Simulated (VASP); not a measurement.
# ReOs (P-6m2) in VASP: notebook

The runs below take ReOs through single point, with PBEsol.

Everything below comes from runs of VASP 6.6.1. Logs are shortened: lines on timing, memory, paths and dates and some standing lists are left out, and cuts for length are marked.

## (1) The cell of the first run

The structure is hexagonal, space group P-6m2 (No. 187). The conventional cell has a = 2.757 Å, b = 2.757 Å, c = 4.382 Å, α = 90.00°, β = 90.00°, γ = 120.00°. Within 3.6 Å of Re (site symmetry -6m2) lie 6 Os at 2.71 Å and 6 Re at 2.76 Å. Within 3.6 Å of Os (site symmetry -6m2) lie 6 Re at 2.71 Å and 6 Os at 2.76 Å.

## (2) Single point, PBEsol, collinear spin

The input, INCAR:

```
SYSTEM = ReOs
  PREC = Accurate
  ENCUT = 520
  EDIFF = 1E-7
  ISMEAR = -1
  SIGMA = 0.05
  LREAL = .FALSE.
  LASPH = .TRUE.
  NELM = 150
  ALGO = Normal
  ISIF = 2
  LWAVE = .FALSE.
  LCHARG = .FALSE.
  ISPIN = 2
  MAGMOM = 0.05 0.05
  LORBIT = 11
  NUPDOWN = 0.1
  LMAXMIX = 4
  GGA = PS
  NBANDS = 18
```

The input, KPOINTS:

```
regular mesh
0
G
  14 14 8
  0 0 0
```

The input, POSCAR:

```
ReOs
1.0
    2.7573303527      0.0000000000      0.0000000000
   -1.3786651764      2.3879181321      0.0000000000
    0.0000000000      0.0000000000      4.3824281800
Re Os
1 1
Direct
    0.6666666667      0.3333333333      0.5000000000
    0.0000000000      0.0000000000      0.0000000000
```

Potentials or basis: VASP PAW PBE potentials, release 64 (Re, Os).

On the command line:

```sh
$ cat potpaw_PBE.64/Re/POTCAR potpaw_PBE.64/Os/POTCAR > POTCAR
$ mpirun -np 1 vasp_std > vasp.out
```

OUTCAR:

```text
SYSTEM = ReOs
   PREC = Accurate
   ENCUT = 520
   EDIFF = 1E-7
   ISMEAR = -1
   LREAL = .FALSE.
   LASPH = .TRUE.
   NELM = 150
   ISIF = 2
   ISPIN = 2
   LORBIT = 11
   NUPDOWN = 0.1
   GGA = PS

 ion  position               nearest neighbor table
   1  0.667  0.333  0.500-   2 2.71   2 2.71   2 2.71   2 2.71   2 2.71   2 2.71
   2  0.000  0.000  0.000-   1 2.71   1 2.71   1 2.71   1 2.71   1 2.71   1 2.71

  LATTYP: Found a hexagonal cell.
 ALAT       =     2.7573303527
 C/A-ratio  =     1.5893736402

  Lattice vectors:

 A1 = (   2.7573303527,   0.0000000000,   0.0000000000)
 A2 = (  -1.3786651764,   2.3879181321,   0.0000000000)
 A3 = (   0.0000000000,   0.0000000000,   4.3824281800)

Analysis of symmetry for initial positions (statically):
=====================================================================
 Subroutine PRICEL returns:
 Original cell was already a primitive cell.

 Routine SETGRP: Setting up the symmetry group for a
 hexagonal supercell.

 Subroutine GETGRP returns: Found 12 space group operations
 (whereof 12 operations were pure point group operations)
 out of a pool of 24 trial point group operations.

The static configuration has the point symmetry D_3h.

Analysis of symmetry for dynamics (positions and initial velocities):
=====================================================================
 Subroutine PRICEL returns:
 Original cell was already a primitive cell.

 Routine SETGRP: Setting up the symmetry group for a
 hexagonal supercell.

 Subroutine GETGRP returns: Found 12 space group operations
 (whereof 12 operations were pure point group operations)
 out of a pool of 24 trial point group operations.

The dynamic configuration has the point symmetry D_3h.

Analysis of structural, dynamic, and magnetic symmetry:
=====================================================================
 Subroutine PRICEL returns:
 Original cell was already a primitive cell.

 Routine SETGRP: Setting up the symmetry group for a
 hexagonal supercell.

 Subroutine GETGRP returns: Found 12 space group operations
 (whereof 12 operations were pure point group operations)
 out of a pool of 24 trial point group operations.

The overall configuration has the point symmetry D_3h.

 Subroutine INISYM returns: Found 12 space group operations
 (whereof 12 operations are pure point group operations),
 and found     1 'primitive' translations

----------------------------------------------------------------------------------------

                                     Primitive cell

  volume of cell :      28.8551

  direct lattice vectors                    reciprocal lattice vectors
     2.757330353  0.000000000  0.000000000     0.362669638  0.209387413  0.000000000
    -1.378665176  2.387918132  0.000000000     0.000000000  0.418774826  0.000000000
     0.000000000  0.000000000  4.382428180     0.000000000  0.000000000  0.228184002

  length of vectors
     2.757330353  2.757330353  4.382428180     0.418774826  0.418774826  0.228184002

  position of ions in fractional coordinates (direct lattice)
     0.666666667  0.333333333  0.500000000
     0.000000000  0.000000000  0.000000000

  ion indices of the primitive-cell ions
   primitive index   ion index
                 1           1
                 2           2

----------------------------------------------------------------------------------------

 KPOINTS: regular mesh

Automatic generation of k-mesh.
 Grid dimensions read from file:
 generate k-points for:   14   14    8

 Generating k-lattice:

  Cartesian coordinates                     Fractional coordinates (reciprocal lattice)
     0.025904974  0.014956244  0.000000000     0.071428571  0.000000000  0.000000000
     0.000000000  0.029912488  0.000000000     0.000000000  0.071428571  0.000000000
     0.000000000  0.000000000  0.028523000     0.000000000  0.000000000  0.125000000

  Length of vectors
     0.029912488  0.029912488  0.028523000

  Shift w.r.t. Gamma in fractional coordinates (k-lattice)
     0.000000000  0.000000000  0.000000000

 Subroutine IBZKPT returns following result:
 ===========================================

 Found    120 irreducible k-points:

 Following reciprocal coordinates:
            Coordinates               Weight
  0.000000  0.000000  0.000000      1.000000
  0.071429  0.000000  0.000000      6.000000
  0.142857  0.000000  0.000000      6.000000
  0.214286  0.000000  0.000000      6.000000
  0.285714  0.000000  0.000000      6.000000
  0.357143  0.000000  0.000000      6.000000
[... 16 lines left out ...]
  0.285714  0.285714  0.000000      6.000000
  0.357143  0.285714  0.000000      6.000000
 [... further k-points ...]
   k-points           NKPTS =    120   k-points in BZ     NKDIM =    120   number of bands    NBANDS=     18
   number of dos      NEDOS =    301   number of ions     NIONS =      2
   total plane-waves  NPLWV =  20736
   dimension x,y,z NGX =    24 NGY =   24 NGZ =   36
   dimension x,y,z NGXF=    48 NGYF=   48 NGZF=   72
   ions per type =               1   1
   NGX,Y,Z   is equivalent  to a cutoff of  14.47, 14.47, 13.66 a.u.
   NGXF,Y,Z  is equivalent  to a cutoff of  28.94, 28.94, 27.31 a.u.
 SYSTEM =  ReOs
   PREC   = accura    normal or accurate (medium, high low for compatibility)
   ISTART =      0    job   : 0-new  1-cont  2-samecut
   ICHARG =      2    charge: 1-file 2-atom 10-const
   ISPIN  =      2    spin polarized calculation?
   LNONCOLLINEAR =      F non collinear calculations
   LSORBIT =      F    spin-orbit coupling
   LASPH  =      T    aspherical Exc in radial PAW
   ENCUT  =  520.0 eV  38.22 Ry    6.18 a.u.   5.13  5.13  8.15*2*pi/ulx,y,z
   NELM   =    150;   NELMIN=  2; NELMDL= -5     # of ELM steps
   EDIFF  = 0.1E-06   stopping-criterion for ELM
   LREAL  =      F    real-space projection
   EDIFFG = 0.1E-05   stopping-criterion for IOM
   NSW    =      0    number of steps for IOM
   IBRION =     -1    ionic relax: 0-MD 1-quasi-New 2-CG
   NFREE  =      0    steps in history (QN), initial steepest desc. (CG)
   ISIF   =      2    stress and relaxation
   ISYM   =      2    0-nonsym 1-usesym 2-fastsym
   POTIM  = 0.5000    time-step for ionic-motion
   TEBEG  =    0.0;   TEEND  =   0.0 temperature during run
   PSTRESS=    0.0 pullay stress
   NELECT =      15.0000    total number of electrons
   NUPDOWN=       0.1000    fix difference up-down
   EMIN   =  10.00;   EMAX   =-10.00  energy-range for DOS
   EFERMI =   0.00;   METHOD = LEGACY
   ISMEAR =    -1;   SIGMA  =   0.05  broadening in eV -4-tet -1-fermi 0-gaus
   EFERMI_NEDOS =   21; number of points for ismear=-14 and -15
   IALGO  =     38    algorithm
   IMIX   =      4    mixing-type and parameters
     AMIX     =   0.40;   BMIX     =  1.00
     AMIX_MAG =   1.60;   BMIX_MAG =  1.00
  volume/ion in A,a.u.               =      14.43        97.36
  Fermi-wavevector in a.u.,A,eV,Ry     =   1.316328  2.487500 23.575091  1.732720
  Thomas-Fermi vector in A             =   2.446448
   LORBIT       =     11    0 simple, 1 ext, 2 COOP (PROOUT), +10 PAW based schemes
   GGA     = PS    functional components
   LHFCALC =     F    Hartree Fock is set to
   AEXX    =    0.0000 exact exchange contribution
   IVDW    =     0    specifies the selected vdW correction
   LEPSILON=     F    determine dielectric tensor
   LRPA    =     F    only Hartree local field effects (RPA)
 spin polarized calculation
  energy-cutoff  :      520.00
  volume of cell :       28.86
 maximum number of plane-waves:       808
 NGX is ok and might be reduce to    24
   NGX = 11   NGY = 11   NGZ = 17

 number of electron      15.0000000 magnetization       0.1000000

 Free energy of the ion-electron system (eV)
  ---------------------------------------------------
  ext. energy  EPLUGINS =         0.00000000
  ---------------------------------------------------
  free energy    TOTEN  =       -25.77020086 eV

  energy without entropy =      -25.75649957  energy(sigma->0) =      -25.76335021

 E-fermi :   8.3834     XC(G=0): -13.9547

 val. band max:        8.4627256308   @ k =   0.1429   0.1429   0.1250
 cond. band min:       8.3877203872   @ k =   0.2143   0.2143   0.3750
 fundamental gap:     -0.0750052436
 Fermi energy:         8.4644873364

 spin component 1

 k-point     1 :       0.0000    0.0000    0.0000
  band No.  band energies     occupation
      1      -1.9863      1.00000
      2       1.2262      1.00000
      3       5.9056      1.00000
      4       5.9056      1.00000
      5       6.2792      1.00000
      6       7.1140      1.00000
[... 10 lines left out ...]
     17      30.9049      0.00000
     18      31.1388      0.00000
[... 463 lines left out ...]
 k-point    24 :       0.3571    0.2857    0.0000
  band No.  band energies     occupation
      1       2.5538      1.00000
      2       3.4500      1.00000
      3       3.6614      1.00000
      4       4.4661      1.00000
      5       5.3590      1.00000
      6       5.9750      1.00000
[... 10 lines left out ...]
     17      24.7990      0.00000
     18      24.8135      0.00000

 [... further k-points ...]

 spin component 2

 k-point     1 :       0.0000    0.0000    0.0000
  band No.  band energies     occupation
      1      -1.9642      1.00000
      2       1.2520      1.00000
      3       5.9379      1.00000
      4       5.9379      1.00000
      5       6.3080      1.00000
      6       7.1469      1.00000
[... 10 lines left out ...]
     17      30.9419      0.00000
     18      30.9959      0.00000
[... 463 lines left out ...]
 k-point    24 :       0.3571    0.2857    0.0000
  band No.  band energies     occupation
      1       2.5823      1.00000
      2       3.4764      1.00000
      3       3.6867      1.00000
      4       4.4914      1.00000
      5       5.3865      1.00000
      6       6.0066      1.00000
[... 10 lines left out ...]
     17      24.8247      0.00000
     18      24.8423      0.00000

 [... further k-points ...]
[... 5 lines left out ...]
  --------------------------------------------------------------------------------------
  -------------------------------------------------------------------------------------
  Total       -1.0880804     -1.0880804     -1.3183236      0.0000000      0.0000000      0.0000000
  in kB      -60.4155201    -60.4155201    -73.1997425      0.0000000      0.0000000      0.0000000
  external PRESSURE =     -64.6769276 kB  Pullay stress =       0.0000000 kB

 VOLUME and BASIS-vectors are now :
 -----------------------------------------------------------------------------
  energy-cutoff  :      520.00
  volume of cell :       28.86
      direct lattice vectors                 reciprocal lattice vectors
     2.757330353  0.000000000  0.000000000     0.362669638  0.209387413  0.000000000
    -1.378665176  2.387918132  0.000000000     0.000000000  0.418774826  0.000000000
     0.000000000  0.000000000  4.382428180     0.000000000  0.000000000  0.228184002

 POSITION                                       TOTAL-FORCE (eV/Angst)
 -----------------------------------------------------------------------------------
      1.37867      0.79597      2.19121         0.000000      0.000000      0.000000
      0.00000      0.00000      0.00000        -0.000000      0.000000      0.000000
 -----------------------------------------------------------------------------------
    total drift:                               -0.000000      0.000000      0.000000

  FREE ENERGIE OF THE ION-ELECTRON SYSTEM (eV)
  ---------------------------------------------------
  free  energy   TOTEN  =       -25.7702008578 eV

  energy  without entropy=      -25.7564995684  energy(sigma->0) =      -25.76335021

 total charge

# of ion       s       p       d       tot
------------------------------------------
    1        0.619   0.693   4.835   6.148
    2        0.662   0.769   6.021   7.452
--------------------------------------------------
tot          1.281   1.462  10.856  13.599

 magnetization (x)

# of ion       s       p       d       tot
------------------------------------------
    1        0.000   0.003   0.047   0.050
    2        0.000   0.004   0.042   0.045
--------------------------------------------------
tot          0.001   0.007   0.088   0.096
```

Wall time 4.1 min (1 thread of Oxide Virtual Turin-like, shared host); peak memory 0.21 GiB.

Results:

```
Free energy                                           : -25.7702 eV
Pressure                                              : -6.5 GPa
Net moment                                            : 0.10 μB per cell
Site moments                                          : Re +0.05; Os +0.04 μB
Valence electrons inside the program's atomic spheres : Re 6.15; Os 7.45
```

Stress tensor (GPa, compression positive):
```
-6.04  0.00  0.00
 0.00 -6.04  0.00
 0.00  0.00 -7.32
```

Caveat: the cell stands under tension; the PAW data sets were made with another functional, which shifts forces and pressure a little; spin-orbit coupling is left out, which moves the levels of the heavy elements; the total moment is fixed, so each spin has its own Fermi level and the state may be an excited one.

## (3) Single point, PBEsol, collinear spin

The input, INCAR:

```
PREC = Accurate
ENCUT = 520
EDIFF = 1E-6
ISMEAR = -1
SIGMA = 0.05
LREAL = False
LASPH = True
NELM = 150
ALGO = Normal
ISIF = 2
LWAVE = False
LCHARG = False
ISPIN = 2
MAGMOM = 0.15 0.15
LORBIT = 11
NUPDOWN = 0.3
LMAXMIX = 4
GGA = PS
NBANDS = 18
```

The input, KPOINTS:

```
Automatic mesh
0
Gamma
  14 14 8
```

POSCAR is that of step 2.

Potentials or basis: VASP PAW PBE potentials, release 64 (Re, Os).

On the command line:

```sh
$ cat potpaw_PBE.64/Re/POTCAR potpaw_PBE.64/Os/POTCAR > POTCAR
$ mpirun -np 1 vasp_std > vasp.out
```

Run time: 4.7 min. Hardware: 1 thread of Oxide Virtual Turin-like, shared host; peak memory 0.22 GiB.

The run converged. Its results:

```
Free energy                                           : -25.7509 eV
Pressure                                              : -6.3 GPa
Net moment                                            : 0.30 μB per cell
Site moments                                          : Re +0.16; Os +0.13 μB
Valence electrons inside the program's atomic spheres : Re 6.15; Os 7.45
```

Stress tensor (GPa, compression positive):
```
-6.01  0.00  0.00
 0.00 -6.01  0.00
 0.00  0.00 -6.96
```

Caveat: the cell stands under tension; the PAW data sets were made with another functional, which shifts forces and pressure a little; spin-orbit coupling is left out, which moves the levels of the heavy elements; the total moment is fixed, so each spin has its own Fermi level and the state may be an excited one.

## (4) Single point, PBEsol, collinear spin

The input, INCAR:

```
SYSTEM = ReOs
PREC     = Accurate       ! precision mode
ENCUT    = 520            ! plane-wave cutoff, eV
EDIFF    = 1E-6           ! SCF threshold, eV
ISMEAR   = -1             ! smearing method
SIGMA    = 0.05           ! smearing width, eV
LREAL    = .FALSE.        ! projectors in reciprocal space
LASPH    = .TRUE.         ! aspherical terms in the spheres
NELM     = 150            ! most SCF steps
ALGO     = Normal         ! electronic algorithm
ISIF     = 2              ! what is computed and relaxed
LWAVE    = .FALSE.        ! write WAVECAR
LCHARG   = .TRUE.         ! write CHGCAR
ISPIN    = 2              ! spin polarisation
MAGMOM   = 0.15 0.15      ! initial moments
LORBIT   = 11             ! projections on sites
NUPDOWN  = 0.3            ! fixed moment
LMAXMIX  = 4              ! l up to which the mixer works
GGA      = PS             ! functional
LELF     = .TRUE.         ! ELF
LVHAR    = .TRUE.       
NBANDS   = 18             ! bands
```

The input, KPOINTS:

```
regular mesh
0
G
  14 14 8
  0 0 0
```

POSCAR is that of step 3.

On the command line:

```sh
$ cat potpaw_PBE.64/Re/POTCAR potpaw_PBE.64/Os/POTCAR > POTCAR
$ mpirun -np 1 vasp_std > vasp.out
```

It took 3.7 min on 1 thread of Oxide Virtual Turin-like, shared host; peak memory 0.21 GiB.

Results (log left out):

```
Free energy                                           : -25.7509 eV
Pressure                                              : -6.3 GPa
Net moment                                            : 0.30 μB per cell
Site moments                                          : Re +0.16; Os +0.13 μB
Valence electrons inside the program's atomic spheres : Re 6.15; Os 7.45
```

Stress tensor (GPa, compression positive):
```
-6.01  0.00  0.00
 0.00 -6.01  0.00
 0.00  0.00 -6.96
```

Caveat: the cell stands under tension; the PAW data sets were made with another functional, which shifts forces and pressure a little; spin-orbit coupling is left out, which moves the levels of the heavy elements; the total moment is fixed, so each spin has its own Fermi level and the state may be an excited one.
